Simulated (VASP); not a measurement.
# CsCaBr3 (Pm-3m) in VASP: single point with LDA

Aim: the single point of CsCaBr3 with LDA.

Everything below comes from runs of VASP 6.6.1. Logs are shortened: lines on timing, memory, paths and dates and some standing lists are left out, and cuts for length are marked.

## Step 1: The cell of the first run

The structure is cubic, space group Pm-3m (No. 221). The conventional cell has a = 5.709 Å, b = 5.709 Å, c = 5.709 Å, α = 90.00°, β = 90.00°, γ = 90.00°. Within 5.3 Å of Cs (site symmetry m-3m) lie 12 Br at 4.04 Å and 8 Ca at 4.94 Å. Ca (site symmetry m-3m) has 6 Br at 2.85 Å within 3.8 Å. Within 3.8 Å of Br (site symmetry 4/mmm) lie 2 Ca at 2.85 Å.

## Step 2: Single point, LDA

INCAR reads:

```
PREC     = Accurate       # precision mode
ENCUT    = 520            # plane-wave cutoff, eV
EDIFF    = 1E-6           # SCF threshold, eV
ISMEAR   = 0              # smearing method
SIGMA    = 0.1            # smearing width, eV
LREAL    = F              # projectors in reciprocal space
LASPH    = T              # aspherical terms in the spheres
NELM     = 80             # most SCF steps
ALGO     = Normal         # electronic algorithm
ISIF     = 2              # what is computed and relaxed
LWAVE    = F              # write WAVECAR
LCHARG   = F              # write CHGCAR
GGA      = CA             # functional
NBANDS   = 28             # bands
```

KPOINTS reads:

```
regular mesh
0
Gamma
  4 4 4
```

POSCAR reads:

```
CsCaBr3
1.0
    5.7086657300      0.0000000000      0.0000000000
    0.0000000000      5.7086657300      0.0000000000
    0.0000000000      0.0000000000      5.7086657300
Cs Ca Br
1 1 3
Direct
    0.0000000000      0.0000000000      0.0000000000
    0.5000000000      0.5000000000      0.5000000000
    0.5000000000      0.0000000000      0.5000000000
    0.0000000000      0.5000000000      0.5000000000
    0.5000000000      0.5000000000      0.0000000000
```

Potentials or basis: VASP PAW LDA potentials, release 64 (Cs_sv, Ca_sv, Br).

The run is started by

```sh
$ cat potpaw_LDA.64/Cs_sv/POTCAR potpaw_LDA.64/Ca_sv/POTCAR potpaw_LDA.64/Br/POTCAR > POTCAR
$ mpirun -np 1 vasp_std > vasp.out
```

OUTCAR:

```text
PREC = Accurate
   ENCUT = 520
   EDIFF = 1E-6
   ISMEAR = 0
   LREAL = F
   LASPH = T
   NELM = 80
   ISIF = 2
   GGA = CA

 ion  position               nearest neighbor table
   1  0.000  0.000  0.000-
   2  0.500  0.500  0.500-   3 2.85   4 2.85   5 2.85   5 2.85   3 2.85   4 2.85
   3  0.500  0.000  0.500-   2 2.85   2 2.85
   4  0.000  0.500  0.500-   2 2.85   2 2.85
   5  0.500  0.500  0.000-   2 2.85   2 2.85

  LATTYP: Found a simple cubic cell.
 ALAT       =     5.7086657300

  Lattice vectors:

 A1 = (   5.7086657300,   0.0000000000,   0.0000000000)
 A2 = (   0.0000000000,   5.7086657300,   0.0000000000)
 A3 = (   0.0000000000,   0.0000000000,   5.7086657300)

Analysis of symmetry for initial positions (statically):
=====================================================================
 Subroutine PRICEL returns:
 Original cell was already a primitive cell.

 Routine SETGRP: Setting up the symmetry group for a
 simple cubic supercell.

 Subroutine GETGRP returns: Found 48 space group operations
 (whereof 48 operations were pure point group operations)
 out of a pool of 48 trial point group operations.

The static configuration has the point symmetry O_h .

Analysis of symmetry for dynamics (positions and initial velocities):
=====================================================================
 Subroutine PRICEL returns:
 Original cell was already a primitive cell.

 Routine SETGRP: Setting up the symmetry group for a
 simple cubic supercell.

 Subroutine GETGRP returns: Found 48 space group operations
 (whereof 48 operations were pure point group operations)
 out of a pool of 48 trial point group operations.

The dynamic configuration has the point symmetry O_h .

 Subroutine INISYM returns: Found 48 space group operations
 (whereof 48 operations are pure point group operations),
 and found     1 'primitive' translations

----------------------------------------------------------------------------------------

                                     Primitive cell

  volume of cell :     186.0389

  direct lattice vectors                    reciprocal lattice vectors
     5.708665730  0.000000000  0.000000000     0.175172281  0.000000000  0.000000000
     0.000000000  5.708665730  0.000000000     0.000000000  0.175172281  0.000000000
     0.000000000  0.000000000  5.708665730     0.000000000  0.000000000  0.175172281

  length of vectors
     5.708665730  5.708665730  5.708665730     0.175172281  0.175172281  0.175172281

  position of ions in fractional coordinates (direct lattice)
     0.000000000  0.000000000  0.000000000
     0.500000000  0.500000000  0.500000000
     0.500000000  0.000000000  0.500000000
     0.000000000  0.500000000  0.500000000
     0.500000000  0.500000000  0.000000000

  ion indices of the primitive-cell ions
   primitive index   ion index
                 1           1
                 2           2
                 3           3
                 4           4
                 5           5

----------------------------------------------------------------------------------------

 KPOINTS: regular mesh

Automatic generation of k-mesh.
 Grid dimensions read from file:
 generate k-points for:    4    4    4

 Generating k-lattice:

  Cartesian coordinates                     Fractional coordinates (reciprocal lattice)
     0.043793070  0.000000000  0.000000000     0.250000000  0.000000000  0.000000000
     0.000000000  0.043793070  0.000000000     0.000000000  0.250000000  0.000000000
     0.000000000  0.000000000  0.043793070     0.000000000  0.000000000  0.250000000

  Length of vectors
     0.043793070  0.043793070  0.043793070

  Shift w.r.t. Gamma in fractional coordinates (k-lattice)
     0.000000000  0.000000000  0.000000000

 Subroutine IBZKPT returns following result:
 ===========================================

 Found     10 irreducible k-points:

 Following reciprocal coordinates:
            Coordinates               Weight
  0.000000  0.000000  0.000000      1.000000
  0.250000  0.000000  0.000000      6.000000
  0.500000  0.000000  0.000000      3.000000
  0.250000  0.250000  0.000000     12.000000
  0.500000  0.250000  0.000000     12.000000
  0.500000  0.500000  0.000000      3.000000
  0.250000  0.250000  0.250000      8.000000
  0.500000  0.250000  0.250000     12.000000
  0.500000  0.500000  0.250000      6.000000
  0.500000  0.500000  0.500000      1.000000
   k-points           NKPTS =     10   k-points in BZ     NKDIM =     10   number of bands    NBANDS=     28
   number of dos      NEDOS =    301   number of ions     NIONS =      5
   total plane-waves  NPLWV =  74088
   dimension x,y,z NGX =    42 NGY =   42 NGZ =   42
   dimension x,y,z NGXF=    84 NGYF=   84 NGZF=   84
   ions per type =               1   1   3
   NGX,Y,Z   is equivalent  to a cutoff of  12.23, 12.23, 12.23 a.u.
   NGXF,Y,Z  is equivalent  to a cutoff of  24.46, 24.46, 24.46 a.u.
 SYSTEM =  unknown system
   PREC   = accura    normal or accurate (medium, high low for compatibility)
   ISTART =      0    job   : 0-new  1-cont  2-samecut
   ICHARG =      2    charge: 1-file 2-atom 10-const
   ISPIN  =      1    spin polarized calculation?
   LNONCOLLINEAR =      F non collinear calculations
   LSORBIT =      F    spin-orbit coupling
   LASPH  =      T    aspherical Exc in radial PAW
   ENCUT  =  520.0 eV  38.22 Ry    6.18 a.u.  10.61 10.61 10.61*2*pi/ulx,y,z
   NELM   =     80;   NELMIN=  2; NELMDL= -5     # of ELM steps
   EDIFF  = 0.1E-05   stopping-criterion for ELM
   LREAL  =      F    real-space projection
   EDIFFG = 0.1E-04   stopping-criterion for IOM
   NSW    =      0    number of steps for IOM
   IBRION =     -1    ionic relax: 0-MD 1-quasi-New 2-CG
   NFREE  =      0    steps in history (QN), initial steepest desc. (CG)
   ISIF   =      2    stress and relaxation
   ISYM   =      2    0-nonsym 1-usesym 2-fastsym
   POTIM  = 0.5000    time-step for ionic-motion
   TEBEG  =    0.0;   TEEND  =   0.0 temperature during run
   PSTRESS=    0.0 pullay stress
   NELECT =      40.0000    total number of electrons
   NUPDOWN=      -1.0000    fix difference up-down
   EMIN   =  10.00;   EMAX   =-10.00  energy-range for DOS
   EFERMI =   0.00;   METHOD = LEGACY
   ISMEAR =     0;   SIGMA  =   0.10  broadening in eV -4-tet -1-fermi 0-gaus
   EFERMI_NEDOS =   21; number of points for ismear=-14 and -15
   IALGO  =     38    algorithm
   IMIX   =      4    mixing-type and parameters
     AMIX     =   0.40;   BMIX     =  1.00
     AMIX_MAG =   1.60;   BMIX_MAG =  1.00
  volume/ion in A,a.u.               =      37.21       251.09
  Fermi-wavevector in a.u.,A,eV,Ry     =   0.980754  1.853357 13.087158  0.961879
  Thomas-Fermi vector in A             =   2.111709
   LORBIT       =      0    0 simple, 1 ext, 2 COOP (PROOUT), +10 PAW based schemes
   GGA     = CA    functional components
   LHFCALC =     F    Hartree Fock is set to
   AEXX    =    0.0000 exact exchange contribution
   IVDW    =     0    specifies the selected vdW correction
   LEPSILON=     F    determine dielectric tensor
   LRPA    =     F    only Hartree local field effects (RPA)
 non-spin polarized calculation
 Gauss-broadening in eV      SIGMA  =   0.10
  energy-cutoff  :      520.00
  volume of cell :      186.04
 maximum number of plane-waves:      5056
   NGX = 21   NGY = 21   NGZ = 21

 number of electron      40.0000007 magnetization

 Free energy of the ion-electron system (eV)
  ---------------------------------------------------
  ext. energy  EPLUGINS =         0.00000000
  ---------------------------------------------------
  free energy    TOTEN  =       -19.53534592 eV

  energy without entropy =      -19.53534592  energy(sigma->0) =      -19.53534592

 E-fermi :  -0.1956     XC(G=0):  -8.1812

 val. band max:       -0.6777693619   @ k =   0.5000   0.5000   0.5000
 cond. band min:       3.4125291602   @ k =   0.0000   0.0000   0.0000
 fundamental gap:      4.0902985221
 Fermi energy:        -0.1956044825

 k-point     1 :       0.0000    0.0000    0.0000
  band No.  band energies     occupation
      1     -39.1894      2.00000
      2     -20.5297      2.00000
      3     -20.5297      2.00000
      4     -20.5297      2.00000
      5     -20.3202      2.00000
      6     -13.7312      2.00000
[... 20 lines left out ...]
     27       5.2059      0.00000
     28       5.2059      0.00000

 k-point     2 :       0.2500    0.0000    0.0000
  band No.  band energies     occupation
      1     -39.1894      2.00000
      2     -20.5398      2.00000
      3     -20.5296      2.00000
      4     -20.5296      2.00000
      5     -20.3188      2.00000
      6     -13.6832      2.00000
[... 20 lines left out ...]
     27       5.2763      0.00000
     28       5.4465      0.00000

 k-point     3 :       0.5000    0.0000    0.0000
  band No.  band energies     occupation
      1     -39.1894      2.00000
      2     -20.5498      2.00000
      3     -20.5294      2.00000
      4     -20.5294      2.00000
      5     -20.3175      2.00000
      6     -13.6363      2.00000
[... 20 lines left out ...]
     27       5.9372      0.00000
     28       6.1961      0.00000

 k-point     4 :       0.2500    0.2500    0.0000
  band No.  band energies     occupation
      1     -39.1894      2.00000
      2     -20.5397      2.00000
      3     -20.5393      2.00000
      4     -20.5294      2.00000
      5     -20.3179      2.00000
      6     -13.6309      2.00000
[... 144 lines left out ...]
     27       6.4457      0.00000
     28       6.6207      0.00000

 k-point     9 :       0.5000    0.5000    0.2500
  band No.  band energies     occupation
      1     -39.1893      2.00000
      2     -20.5488      2.00000
      3     -20.5488      2.00000
      4     -20.5390      2.00000
      5     -20.3159      2.00000
      6     -13.4591      2.00000
[... 20 lines left out ...]
     27       5.9392      0.00000
     28       6.3936      0.00000

 k-point    10 :       0.5000    0.5000    0.5000
  band No.  band energies     occupation
      1     -39.1892      2.00000
      2     -20.5486      2.00000
      3     -20.5486      2.00000
      4     -20.5486      2.00000
      5     -20.3151      2.00000
      6     -13.4007      2.00000
[... 20 lines left out ...]
     27       5.6801      0.00000
     28       7.5716      0.00000

------------------------ aborting loop because EDIFF is reached ----------------------------------------

  FORCE on cell =-STRESS in cart. coord.  units (eV):
  Direction    XX          YY          ZZ          XY          YZ          ZX
  --------------------------------------------------------------------------------------
  -------------------------------------------------------------------------------------
  Total       -2.3281659     -2.3281659     -2.3281659      0.0000000     -0.0000000      0.0000000
  in kB      -20.0502902    -20.0502902    -20.0502902      0.0000000     -0.0000000      0.0000000
  external PRESSURE =     -20.0502902 kB  Pullay stress =       0.0000000 kB

 VOLUME and BASIS-vectors are now :
 -----------------------------------------------------------------------------
  energy-cutoff  :      520.00
  volume of cell :      186.04
      direct lattice vectors                 reciprocal lattice vectors
     5.708665730  0.000000000  0.000000000     0.175172281  0.000000000  0.000000000
     0.000000000  5.708665730  0.000000000     0.000000000  0.175172281  0.000000000
     0.000000000  0.000000000  5.708665730     0.000000000  0.000000000  0.175172281

 POSITION                                       TOTAL-FORCE (eV/Angst)
 -----------------------------------------------------------------------------------
      0.00000      0.00000      0.00000         0.000000      0.000000      0.000000
      2.85433      2.85433      2.85433         0.000000      0.000000      0.000000
      2.85433      0.00000      2.85433         0.000000      0.000000      0.000000
      0.00000      2.85433      2.85433         0.000000      0.000000      0.000000
      2.85433      2.85433      0.00000         0.000000      0.000000      0.000000
 -----------------------------------------------------------------------------------
    total drift:                                0.000000     -0.000000     -0.000000

  FREE ENERGIE OF THE ION-ELECTRON SYSTEM (eV)
  ---------------------------------------------------
  free  energy   TOTEN  =       -19.5353459166 eV

  energy  without entropy=      -19.5353459166  energy(sigma->0) =      -19.53534592
```

Run time: 42 s. Hardware: 1 thread of AMD EPYC 7R43 (Zen 3), shared host; peak memory 0.2 GiB.

What came out:

- Free energy: -19.5353 eV
- Pressure: -2.0 GPa
- Band gap on the k mesh: 4.09 eV, indirect (least direct gap 4.34 eV)

Levels at points of the mesh, in eV from the valence-band top:
| k point | band 17 | band 18 | band 19 | band 20 | band 21 | band 22 | band 23 | band 24 |
| --- | --- | --- | --- | --- | --- | --- | --- | --- |
| (0.00, 0.00, 0.00) | -0.58 | -0.25 | -0.25 | -0.25 | 4.09 | 4.51 | 4.51 | 4.51 |
| (0.50, 0.00, 0.00) | -0.87 | -0.76 | -0.43 | -0.43 | 4.70 | 5.54 | 5.68 | 5.68 |
| (0.50, 0.50, 0.00) | -0.99 | -0.80 | -0.80 | -0.02 | 5.70 | 5.70 | 5.80 | 6.22 |
| (0.50, 0.50, 0.50) | -1.41 | 0.00 | 0.00 | 0.00 | 5.71 | 5.71 | 5.71 | 5.94 |

Caveat: spin-orbit coupling is left out, which moves the levels of the heavy elements.
